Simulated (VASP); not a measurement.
# ScIr (Pm-3m) in VASP: a series of runs

The runs below take ScIr through relaxation of the atoms, with r2SCAN.

All numbers are computed with VASP 6.6.1; they aren't measurements. Logs are shortened: lines on timing, memory, paths and dates and some standing lists are left out, and cuts for length are marked.

### Step 1. The cell of the first run

The structure is cubic, space group Pm-3m (No. 221). Conventional cell: a = 3.170 Å, b = 3.170 Å, c = 3.170 Å, α = 90.00°, β = 90.00°, γ = 90.00°. Within 3.6 Å of Sc (site symmetry m-3m) lie 8 Ir at 2.75 Å and 6 Sc at 3.17 Å. Within 3.6 Å of Ir (site symmetry m-3m) lie 8 Sc at 2.75 Å and 6 Ir at 3.17 Å.

### Step 2. Relaxation of the atoms, r2SCAN

POSCAR

```
ScIr
1.0
    3.1701573600      0.0000000000      0.0000000000
    0.0000000000      3.1701573600      0.0000000000
    0.0000000000      0.0000000000      3.1701573600
Sc Ir
1 1
Direct
    0.5000000000      0.5000000000      0.5000000000
    0.0000000000      0.0000000000      0.0000000000
```

INCAR.step1

```
SYSTEM = ScIr
PREC = Accurate
ENCUT = 520
ISMEAR = -1
SIGMA = 0.1
LREAL = .FALSE.
LASPH = .TRUE.
NELM = 80
GGA = PE
ALGO = Normal
EDIFF = 1E-4
LWAVE = .TRUE.
LCHARG = .FALSE.
```

INCAR.step2

```
SYSTEM = ScIr
PREC = Accurate
ENCUT = 520
EDIFF = 1E-6
ISMEAR = -1
SIGMA = 0.1
LREAL = .FALSE.
LASPH = .TRUE.
NELM = 80
ALGO = Normal
ISIF = 2
LWAVE = .FALSE.
LCHARG = .FALSE.
METAGGA = R2SCAN
LMIXTAU = .TRUE.
IBRION = 2
NSW = 50
EDIFFG = -0.01
ISTART = 1
```

KPOINTS

```
regular mesh
0
G
  10 10 10
  0 0 0
```

Potentials or basis: VASP PAW PBE potentials, release 64 (Sc_sv, Ir).

On the command line:

```bash
$ cat potpaw_PBE.64/Sc_sv/POTCAR potpaw_PBE.64/Ir/POTCAR > POTCAR
$ cp INCAR.step1 INCAR
$ mpirun -np 1 vasp_std > vasp.out
$ cp INCAR.step2 INCAR
$ mpirun -np 1 vasp_std > vasp.out
```

OUTCAR:

```text
SYSTEM = ScIr
   PREC = Accurate
   ENCUT = 520
   EDIFF = 1E-6
   ISMEAR = -1
   LREAL = .FALSE.
   LASPH = .TRUE.
   NELM = 80
   ISIF = 2
   METAGGA = R2SCAN
   IBRION = 2
   NSW = 50
   EDIFFG = -0.01
   ISTART = 1

 ion  position               nearest neighbor table
   1  0.500  0.500  0.500-   2 2.75   2 2.75   2 2.75   2 2.75   2 2.75   2 2.75   2 2.75   2 2.75

   2  0.000  0.000  0.000-   1 2.75   1 2.75   1 2.75   1 2.75   1 2.75   1 2.75   1 2.75   1 2.75

  LATTYP: Found a simple cubic cell.
 ALAT       =     3.1701573600

  Lattice vectors:

 A1 = (   3.1701573600,   0.0000000000,   0.0000000000)
 A2 = (   0.0000000000,   3.1701573600,   0.0000000000)
 A3 = (   0.0000000000,   0.0000000000,   3.1701573600)

Analysis of symmetry for initial positions (statically):
=====================================================================
 Subroutine PRICEL returns:
 Original cell was already a primitive cell.

 Routine SETGRP: Setting up the symmetry group for a
 simple cubic supercell.

 Subroutine GETGRP returns: Found 48 space group operations
 (whereof 48 operations were pure point group operations)
 out of a pool of 48 trial point group operations.

The static configuration has the point symmetry O_h .

Analysis of symmetry for dynamics (positions and initial velocities):
=====================================================================
 Subroutine PRICEL returns:
 Original cell was already a primitive cell.

 Routine SETGRP: Setting up the symmetry group for a
 simple cubic supercell.

 Subroutine GETGRP returns: Found 48 space group operations
 (whereof 48 operations were pure point group operations)
 out of a pool of 48 trial point group operations.

The dynamic configuration has the point symmetry O_h .

 Subroutine INISYM returns: Found 48 space group operations
 (whereof 48 operations are pure point group operations),
 and found     1 'primitive' translations

----------------------------------------------------------------------------------------

                                     Primitive cell

  volume of cell :      31.8598

  direct lattice vectors                    reciprocal lattice vectors
     3.170157360  0.000000000  0.000000000     0.315441755  0.000000000  0.000000000
     0.000000000  3.170157360  0.000000000     0.000000000  0.315441755  0.000000000
     0.000000000  0.000000000  3.170157360     0.000000000  0.000000000  0.315441755

  length of vectors
[... 94 lines left out ...]
   NUPDOWN=      -1.0000    fix difference up-down
   EMIN   =  10.00;   EMAX   =-10.00  energy-range for DOS
   EFERMI =   0.00;   METHOD = LEGACY
   ISMEAR =    -1;   SIGMA  =   0.10  broadening in eV -4-tet -1-fermi 0-gaus
   EFERMI_NEDOS =   21; number of points for ismear=-14 and -15
   IALGO  =     38    algorithm
   IMIX   =      4    mixing-type and parameters
     AMIX     =   0.40;   BMIX     =  1.00
     AMIX_MAG =   1.60;   BMIX_MAG =  1.00
  volume/ion in A,a.u.               =      15.93       107.50
  Fermi-wavevector in a.u.,A,eV,Ry     =   1.401750  2.648924 26.734143  1.964904
  Thomas-Fermi vector in A             =   2.524581
   LORBIT       =      0    0 simple, 1 ext, 2 COOP (PROOUT), +10 PAW based schemes
   METAGGA = R2SCAN    functional components
   LHFCALC =     F    Hartree Fock is set to
   AEXX    =    0.0000 exact exchange contribution
   IVDW    =     0    specifies the selected vdW correction
   LEPSILON=     F    determine dielectric tensor
   LRPA    =     F    only Hartree local field effects (RPA)
 conjugate gradient relaxation of ions
 non-spin polarized calculation
  energy-cutoff  :      520.00
  volume of cell :       31.86
 maximum number of plane-waves:       877
 NGX is ok and might be reduce to    24
   NGX = 11   NGY = 11   NGZ = 11

 number of electron      20.0000006 magnetization

 Free energy of the ion-electron system (eV)
  ---------------------------------------------------
  ext. energy  EPLUGINS =         0.00000000
  ---------------------------------------------------
  free energy    TOTEN  =       -65.97245451 eV

  energy without entropy =      -65.94839232  energy(sigma->0) =      -65.96042342

 E-fermi :   7.7202     XC(G=0): -13.5552

 val. band max:        7.6144636510   @ k =   0.5000   0.5000   0.2000
 cond. band min:       7.7807624321   @ k =   0.5000   0.4000   0.4000
 fundamental gap:      0.1662987811
 Fermi energy:         7.7201928533

 k-point     1 :       0.0000    0.0000    0.0000
  band No.  band energies     occupation
      1     -43.5373      2.00000
      2     -21.1002      2.00000
      3     -21.1002      2.00000
      4     -21.1002      2.00000
      5      -0.8946      2.00000
      6       2.2773      2.00000
      7       2.2773      2.00000
      8       5.5877      2.00000
      9       5.5877      2.00000
     10       5.5877      2.00000
     11      10.2939      0.00000
     12      10.2939      0.00000
     13      12.4312      0.00000
     14      12.4312      0.00000
[... 377 lines left out ...]
      1     -43.5077      2.00000
      2     -21.3240      2.00000
      3     -21.1188      2.00000
      4     -21.1188      2.00000
      5       1.1005      2.00000
      6       3.1479      2.00000
      7       3.6073      2.00000
      8       4.9914      2.00000
      9       5.0358      2.00000
     10       5.6779      2.00000
     11       9.2509      0.00000
     12       9.6969      0.00000
     13      10.2573      0.00000
     14      10.4244      0.00000

 [... further k-points ...]

------------------------ aborting loop because EDIFF is reached ----------------------------------------

  FORCE on cell =-STRESS in cart. coord.  units (eV):
  Direction    XX          YY          ZZ          XY          YZ          ZX
  --------------------------------------------------------------------------------------
  -------------------------------------------------------------------------------------
  Total        1.7801357      1.7801357      1.7801357      0.0000000      0.0000000      0.0000000
  in kB       89.5202365     89.5202365     89.5202365      0.0000000      0.0000000      0.0000000
  external PRESSURE =      89.5202365 kB  Pullay stress =       0.0000000 kB

 VOLUME and BASIS-vectors are now :
 -----------------------------------------------------------------------------
  energy-cutoff  :      520.00
  volume of cell :       31.86
      direct lattice vectors                 reciprocal lattice vectors
     3.170157360  0.000000000  0.000000000     0.315441755  0.000000000  0.000000000
     0.000000000  3.170157360  0.000000000     0.000000000  0.315441755  0.000000000
     0.000000000  0.000000000  3.170157360     0.000000000  0.000000000  0.315441755

 POSITION                                       TOTAL-FORCE (eV/Angst)
 -----------------------------------------------------------------------------------
      1.58508      1.58508      1.58508         0.000000      0.000000      0.000000
      0.00000      0.00000      0.00000         0.000000      0.000000      0.000000
 -----------------------------------------------------------------------------------
    total drift:                                0.000000      0.000000     -0.000000

  FREE ENERGIE OF THE ION-ELECTRON SYSTEM (eV)
  ---------------------------------------------------
  free  energy   TOTEN  =       -65.9724545091 eV

  energy  without entropy=      -65.9483923226  energy(sigma->0) =      -65.96042342

 reached required accuracy - stopping structural energy minimisation
```

Run time: 76 s. Hardware: 1 thread of Intel Xeon Platinum 8488C (Sapphire Rapids), shared host; peak memory 0.16 GiB.

What came out:

- Free energy: -65.9725 eV
- Pressure after relaxing: 9.0 GPa
- Band gap on the k mesh: zero (bands 10 and 11 overlap by 0.63 eV)

Final structure:
```cif
data_structure
_symmetry_space_group_name_H-M 'P 1'
_symmetry_Int_Tables_number 1
_cell_length_a 3.1702
_cell_length_b 3.1702
_cell_length_c 3.1702
_cell_angle_alpha 90.000
_cell_angle_beta 90.000
_cell_angle_gamma 90.000
_cell_volume 31.86
loop_
_atom_site_label
_atom_site_type_symbol
_atom_site_fract_x
_atom_site_fract_y
_atom_site_fract_z
_atom_site_occupancy
Sc1 Sc 0.50000 0.50000 0.50000 1
Ir1 Ir 0.00000 0.00000 0.00000 1
```

Caveat: the relaxation stopped at its first step, so nothing moved; the PAW data sets were made with another functional, which shifts forces and pressure a little; spin-orbit coupling is left out, which moves the levels of the heavy elements.

### Step 3. Relaxation of the atoms, r2SCAN

This run uses another cell than the first one, of 16.26 Å³/atom.

POSCAR

```
ScIr
1.0
    3.1920212000      0.0000000000      0.0000000000
    0.0000000000      3.1920212000      0.0000000000
    0.0000000000      0.0000000000      3.1920212000
Sc Ir
1 1
Direct
    0.5000000000      0.5000000000      0.5000000000
    0.0000000000      0.0000000000      0.0000000000
```

INCAR.step1

```
PREC = Accurate
ENCUT = 520
ISMEAR = -1
SIGMA = 0.1
LREAL = F
LASPH = T
NELM = 60
GGA = PE
ALGO = Normal
EDIFF = 1E-4
LWAVE = T
LCHARG = F
```

INCAR.step2

```
PREC = Accurate
ENCUT = 520
EDIFF = 1E-6
ISMEAR = -1
SIGMA = 0.1
LREAL = F
LASPH = T
NELM = 60
ALGO = Normal
ISIF = 2
LWAVE = F
LCHARG = F
METAGGA = R2SCAN
LMIXTAU = T
IBRION = 2
NSW = 50
EDIFFG = -0.01
ISTART = 1
```

KPOINTS

```
regular mesh
0
Gamma
  10 10 10
```

Potentials or basis: VASP PAW PBE potentials, release 64 (Sc_sv, Ir).

On the command line:

```bash
$ cat potpaw_PBE.64/Sc_sv/POTCAR potpaw_PBE.64/Ir/POTCAR > POTCAR
$ cp INCAR.step1 INCAR
$ mpirun -np 1 vasp_std > vasp.out
$ cp INCAR.step2 INCAR
$ mpirun -np 1 vasp_std > vasp.out
```

OUTCAR:

```text
PREC = Accurate
   ENCUT = 520
   EDIFF = 1E-6
   ISMEAR = -1
   LREAL = F
   LASPH = T
   NELM = 60
   ISIF = 2
   METAGGA = R2SCAN
   IBRION = 2
   NSW = 50
   EDIFFG = -0.01
   ISTART = 1

 ion  position               nearest neighbor table
   1  0.500  0.500  0.500-   2 2.76   2 2.76   2 2.76   2 2.76   2 2.76   2 2.76   2 2.76   2 2.76

   2  0.000  0.000  0.000-   1 2.76   1 2.76   1 2.76   1 2.76   1 2.76   1 2.76   1 2.76   1 2.76

  LATTYP: Found a simple cubic cell.
 ALAT       =     3.1920212000

  Lattice vectors:

 A1 = (   3.1920212000,   0.0000000000,   0.0000000000)
 A2 = (   0.0000000000,   3.1920212000,   0.0000000000)
 A3 = (   0.0000000000,   0.0000000000,   3.1920212000)

Analysis of symmetry for initial positions (statically):
=====================================================================
 Subroutine PRICEL returns:
 Original cell was already a primitive cell.

 Routine SETGRP: Setting up the symmetry group for a
 simple cubic supercell.

 Subroutine GETGRP returns: Found 48 space group operations
 (whereof 48 operations were pure point group operations)
[... 179 lines left out ...]
      6       2.1989      2.00000
      7       2.1989      2.00000
      8       5.4029      2.00000
      9       5.4029      2.00000
     10       5.4029      2.00000
     11      10.0217      0.00000
     12      10.0218      0.00000
     13      12.0985      0.00000
     14      12.0985      0.00000
[... 377 lines left out ...]
      1     -43.7979      2.00000
      2     -21.5957      2.00000
      3     -21.4056      2.00000
      4     -21.4055      2.00000
      5       0.9366      2.00000
      6       3.0450      2.00000
      7       3.4713      2.00000
      8       4.8189      2.00000
      9       4.8639      2.00000
     10       5.4863      2.00000
     11       9.0196      0.00000
     12       9.4198      0.00000
     13       9.9904      0.00000
     14      10.1461      0.00000

 [... further k-points ...]

------------------------ aborting loop because EDIFF is reached ----------------------------------------

  FORCE on cell =-STRESS in cart. coord.  units (eV):
  Direction    XX          YY          ZZ          XY          YZ          ZX
  --------------------------------------------------------------------------------------
  -------------------------------------------------------------------------------------
  Total        0.9433395      0.9433395      0.9433395      0.0000000      0.0000000     -0.0000000
  in kB       46.4709245     46.4709245     46.4709245      0.0000000      0.0000000     -0.0000000
  external PRESSURE =      46.4709245 kB  Pullay stress =       0.0000000 kB

 VOLUME and BASIS-vectors are now :
 -----------------------------------------------------------------------------
  energy-cutoff  :      520.00
  volume of cell :       32.52
      direct lattice vectors                 reciprocal lattice vectors
     3.192021200  0.000000000  0.000000000     0.313281127  0.000000000  0.000000000
     0.000000000  3.192021200  0.000000000     0.000000000  0.313281127  0.000000000
     0.000000000  0.000000000  3.192021200     0.000000000  0.000000000  0.313281127

 POSITION                                       TOTAL-FORCE (eV/Angst)
 -----------------------------------------------------------------------------------
      1.59601      1.59601      1.59601         0.000000      0.000000      0.000000
      0.00000      0.00000      0.00000         0.000000      0.000000      0.000000
 -----------------------------------------------------------------------------------
    total drift:                                0.000000      0.000000     -0.000000

  FREE ENERGIE OF THE ION-ELECTRON SYSTEM (eV)
  ---------------------------------------------------
  free  energy   TOTEN  =       -66.0009787671 eV

  energy  without entropy=      -65.9760861629  energy(sigma->0) =      -65.98853246

 reached required accuracy - stopping structural energy minimisation
```

OUTCAR.step1:

```text
PREC = Accurate
   ENCUT = 520
   ISMEAR = -1
   LREAL = F
   LASPH = T
   NELM = 60
[... 628 lines left out ...]
 -----------------------------------------------------------------------------------
      1.59601      1.59601      1.59601         0.000000      0.000000      0.000000
      0.00000      0.00000      0.00000         0.000000      0.000000      0.000000
 -----------------------------------------------------------------------------------
    total drift:                                0.000000      0.000000     -0.000000

  FREE ENERGIE OF THE ION-ELECTRON SYSTEM (eV)
  ---------------------------------------------------
  free  energy   TOTEN  =       -17.1191135707 eV

  energy  without entropy=      -17.0913916970  energy(sigma->0) =      -17.10525263
```

Wall time 71 s (1 thread of Intel Xeon Platinum 8488C (Sapphire Rapids), shared host); peak memory 0.17 GiB.

What came out:

```yaml
Free_energy: -66.0010 eV
Pressure_after_relaxing: 4.6 GPa
Band_gap_on_the_k_mesh: zero (bands 10 and 11 overlap by 0.61 eV)
```

Final structure:
```yaml
crystal:
  lattice:
    - [3.19202, 0.00000, 0.00000]
    - [0.00000, 3.19202, 0.00000]
    - [0.00000, 0.00000, 3.19202]
  atoms:
    - { symbol: Sc, position: [0.50000, 0.50000, 0.50000] }
    - { symbol: Ir, position: [0.00000, 0.00000, 0.00000] }
```

Caveat: the relaxation stopped at its first step, so nothing moved; the PAW data sets were made with another functional, which shifts forces and pressure a little; spin-orbit coupling is left out, which moves the levels of the heavy elements.

The gap in the log of VASP goes by the Fermi energy; the results here count the filled bands.